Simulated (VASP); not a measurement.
# YbB2 (lda) (P6/mmm) in VASP: notebook, part 2 of 2

VASP 6.6.1.

### Step 6. Single point, LDA (volume scaled by 1.03, then relaxed in part)

File INCAR:

```
SYSTEM = YbB2
PREC     = Accurate       ! precision mode
ENCUT    = 520            ! plane-wave cutoff, eV
EDIFF    = 1E-7           ! SCF threshold, eV
ISMEAR   = 0              ! smearing method
SIGMA    = 0.1            ! smearing width, eV
LREAL    = .FALSE.        ! projectors in reciprocal space
LASPH    = .TRUE.         ! aspherical terms in the spheres
NELM     = 80             ! most SCF steps
ALGO     = Normal         ! electronic algorithm
ISIF     = 2              ! what is computed and relaxed
LWAVE    = .FALSE.        ! write WAVECAR
LCHARG   = .TRUE.         ! write CHGCAR
GGA      = CA             ! functional
LELF     = .TRUE.         ! ELF
LVHAR    = .TRUE.       
NBANDS   = 22             ! bands
```

File KPOINTS:

```
regular mesh
0
G
  15 15 12
  0 0 0
```

File POSCAR:

```
YbB2
1.0
    3.1961949392      0.0000000000      0.0000000000
   -1.5980974696      2.7679860128      0.0000000000
    0.0000000000      0.0000000000      3.7971499931
Yb B
1 2
Direct
    0.0000000000      0.0000000000      0.0000000000
    0.3333333333      0.6666666667      0.5000000000
    0.6666666667      0.3333333333      0.5000000000
```

Potentials or basis: VASP PAW PBE potentials, release 64 (Yb, B).

The run is started by

```sh
$ cat potpaw_PBE.64/Yb/POTCAR potpaw_PBE.64/B/POTCAR > POTCAR
$ mpirun -np 1 vasp_std > vasp.out
```

OUTCAR:

```text
SYSTEM = YbB2
   PREC = Accurate
   ENCUT = 520
   EDIFF = 1E-7
   ISMEAR = 0
   LREAL = .FALSE.
   LASPH = .TRUE.
   NELM = 80
   ISIF = 2
   GGA = CA

 ion  position               nearest neighbor table
   1  0.000  0.000  0.000-   2 2.65   3 2.65   2 2.65   3 2.65   3 2.65   3 2.65   2 2.65   2 2.65
                             3 2.65   3 2.65   2 2.65   2 2.65
   2  0.333  0.667  0.500-   3 1.85   3 1.85   3 1.85   1 2.65   1 2.65   1 2.65   1 2.65   1 2.65
                             1 2.65
   3  0.667  0.333  0.500-   2 1.85   2 1.85   2 1.85   1 2.65   1 2.65   1 2.65   1 2.65   1 2.65
                             1 2.65

  LATTYP: Found a hexagonal cell.
 ALAT       =     3.1961949392
 C/A-ratio  =     1.1880220279

  Lattice vectors:

 A1 = (   3.1961949392,   0.0000000000,   0.0000000000)
 A2 = (  -1.5980974696,   2.7679860128,   0.0000000000)
 A3 = (   0.0000000000,   0.0000000000,   3.7971499931)

Analysis of symmetry for initial positions (statically):
=====================================================================
 Subroutine PRICEL returns:
 Original cell was already a primitive cell.

 Routine SETGRP: Setting up the symmetry group for a
 hexagonal supercell.

 Subroutine GETGRP returns: Found 24 space group operations
 (whereof 24 operations were pure point group operations)
 out of a pool of 24 trial point group operations.

The static configuration has the point symmetry D_6h.

Analysis of symmetry for dynamics (positions and initial velocities):
=====================================================================
 Subroutine PRICEL returns:
 Original cell was already a primitive cell.

 Routine SETGRP: Setting up the symmetry group for a
 hexagonal supercell.

 Subroutine GETGRP returns: Found 24 space group operations
 (whereof 24 operations were pure point group operations)
 out of a pool of 24 trial point group operations.

The dynamic configuration has the point symmetry D_6h.

[... 111 lines left out ...]
   NELECT =      30.0000    total number of electrons
   NUPDOWN=      -1.0000    fix difference up-down
   EMIN   =  10.00;   EMAX   =-10.00  energy-range for DOS
   EFERMI =   0.00;   METHOD = LEGACY
   ISMEAR =     0;   SIGMA  =   0.10  broadening in eV -4-tet -1-fermi 0-gaus
   EFERMI_NEDOS =   21; number of points for ismear=-14 and -15
   IALGO  =     38    algorithm
   IMIX   =      4    mixing-type and parameters
     AMIX     =   0.40;   BMIX     =  1.00
     AMIX_MAG =   1.60;   BMIX_MAG =  1.00
  volume/ion in A,a.u.               =      11.20        75.57
  Fermi-wavevector in a.u.,A,eV,Ry     =   1.576511  2.979173 33.815733  2.485386
  Thomas-Fermi vector in A             =   2.677333
   LORBIT       =      0    0 simple, 1 ext, 2 COOP (PROOUT), +10 PAW based schemes
   GGA     = CA    functional components
   LHFCALC =     F    Hartree Fock is set to
   AEXX    =    0.0000 exact exchange contribution
   IVDW    =     0    specifies the selected vdW correction
   LEPSILON=     F    determine dielectric tensor
   LRPA    =     F    only Hartree local field effects (RPA)
 non-spin polarized calculation
 Gauss-broadening in eV      SIGMA  =   0.10
  energy-cutoff  :      520.00
  volume of cell :       33.59
 maximum number of plane-waves:       924
 NGX is ok and might be reduce to    24
   NGX = 11   NGY = 11   NGZ = 15

 number of electron      29.9999987 magnetization

 Free energy of the ion-electron system (eV)
  ---------------------------------------------------
  ext. energy  EPLUGINS =         0.00000000
  ---------------------------------------------------
  free energy    TOTEN  =       -20.36260323 eV

  energy without entropy =      -20.34558117  energy(sigma->0) =      -20.35409220

 E-fermi :   3.8877     XC(G=0): -12.6523

 val. band max:        3.8870006485   @ k =   0.4000   0.0667   0.2500
 cond. band min:       3.8878010368   @ k =   0.1333  -0.0000   0.0000
 fundamental gap:      0.0008003884
 Fermi energy:         3.8876715884

 k-point     1 :       0.0000    0.0000    0.0000
  band No.  band energies     occupation
      1     -46.6555      2.00000
      2     -19.0805      2.00000
      3     -18.6321      2.00000
      4     -18.6321      2.00000
      5      -7.1630      2.00000
      6       2.3141      2.00000
[... 589 lines left out ...]
     21      14.1919      0.00000
     22      16.3961      0.00000

 [... further k-points ...]
[... 5 lines left out ...]
  --------------------------------------------------------------------------------------
  -------------------------------------------------------------------------------------
  Total       -0.7659814     -0.7659814     -0.7591799      0.0000000     -0.0000000      0.0000000
  in kB      -36.5320362    -36.5320362    -36.2076515      0.0000000     -0.0000000      0.0000000
  external PRESSURE =     -36.4239080 kB  Pullay stress =       0.0000000 kB

 VOLUME and BASIS-vectors are now :
 -----------------------------------------------------------------------------
  energy-cutoff  :      520.00
  volume of cell :       33.59
      direct lattice vectors                 reciprocal lattice vectors
     3.196194939  0.000000000  0.000000000     0.312872030  0.180636751  0.000000000
    -1.598097470  2.767986013  0.000000000     0.000000000  0.361273502  0.000000000
     0.000000000  0.000000000  3.797149993     0.000000000  0.000000000  0.263355412

 POSITION                                       TOTAL-FORCE (eV/Angst)
 -----------------------------------------------------------------------------------
      0.00000      0.00000      0.00000        -0.000000      0.000000      0.000000
     -0.00000      1.84532      1.89857        -0.000000     -0.000000      0.000000
      1.59810      0.92266      1.89857         0.000000      0.000000      0.000000
 -----------------------------------------------------------------------------------
    total drift:                               -0.000000      0.000000     -0.000000

  FREE ENERGIE OF THE ION-ELECTRON SYSTEM (eV)
  ---------------------------------------------------
  free  energy   TOTEN  =       -20.3626032261 eV

  energy  without entropy=      -20.3455811674  energy(sigma->0) =      -20.35409220
```

stdout:

```text
POSCAR found type information on POSCAR YbB
 POSCAR found :  2 types and       3 ions
 scaLAPACK will be used
 -----------------------------------------------------------------------------
|                                                                             |
|                                                                             |
|     You enforced a specific xc type in the INCAR file but a different       |
|     I HOPE YOU KNOW WHAT YOU ARE DOING!                                     |
|                                                                             |
 -----------------------------------------------------------------------------

 LDA part: xc-table for (Slater(with rela. corr.)+CA(PZ))
 , standard interpolation
 POSCAR, INCAR and KPOINTS ok, starting setup
 FFT: planning ... GRIDC
 FFT: planning ... GRID_SOFT
 FFT: planning ... GRID
 WAVECAR not read
 entering main loop
```

It took 5.4 min on 1 thread of Intel Xeon Platinum 8488C (Sapphire Rapids), shared host; peak memory 0.27 GiB.

What came out:

```
Free energy            : -20.3626 eV
Pressure               : -3.6 GPa
Band gap on the k mesh : zero (band 15 reaches 4.94 eV, above the bottom of band 16 at 3.58 eV)
```

Levels at points of the mesh, in eV from the Fermi level:
```csv
k point,band 13,band 14,band 15,band 16,band 17,band 18
"(0.00, 0.00, 0.00)",-0.36,-0.36,-0.35,0.08,6.52,6.52
"(0.00, 0.00, 0.50)",-0.32,1.05,1.05,3.63,3.63,3.90
```

Caveat: the PAW data sets were made with another functional, which shifts forces and pressure a little; spin-orbit coupling is left out, which moves the levels of the heavy elements; without U or exact exchange the f levels are misplaced, which can shift volumes. Spin polarisation is off, so any magnetic state and its effect on volume and gap are missing.

### Step 7. Overview

| cell | k mesh | gap on the mesh (eV) | pressure (GPa) |
| --- | --- | --- | --- |
| a = 3.250, b = 3.250, c = 3.732 Å, angles 90.0, 90.0, 120.0°, 3 atoms | 6 × 6 × 6 | none | -6.4 |
| a = 3.105, b = 3.105, c = 3.671 Å, angles 90.0, 90.0, 120.0°, 3 atoms | 15 × 15 × 12 | none | 12.5 |
| a = 3.137, b = 3.137, c = 3.713 Å, angles 90.0, 90.0, 120.0°, 3 atoms | 15 × 15 × 12 | none | 5.4 |
| a = 3.167, b = 3.167, c = 3.755 Å, angles 90.0, 90.0, 120.0°, 3 atoms | 15 × 15 × 12 | none | 1.1 |
| a = 3.196, b = 3.196, c = 3.797 Å, angles 90.0, 90.0, 120.0°, 3 atoms | 15 × 15 × 12 | none | -3.6 |

Alike in all rows: task single point; level LDA; potentials or basis VASP PAW PBE potentials, release 64 (Yb, B); no spin polarisation; cutoff (eV) 520; smearing gaussian 0.1 eV.

Caveats: some runs use coarse meshes; the PAW data sets were made with another functional, which shifts forces and pressure a little; spin-orbit coupling is left out, which moves the levels of the heavy elements; without U or exact exchange the f levels are misplaced, which can shift volumes.

Total energies depend on the potentials used, so only differences within one code and one set of settings carry meaning.
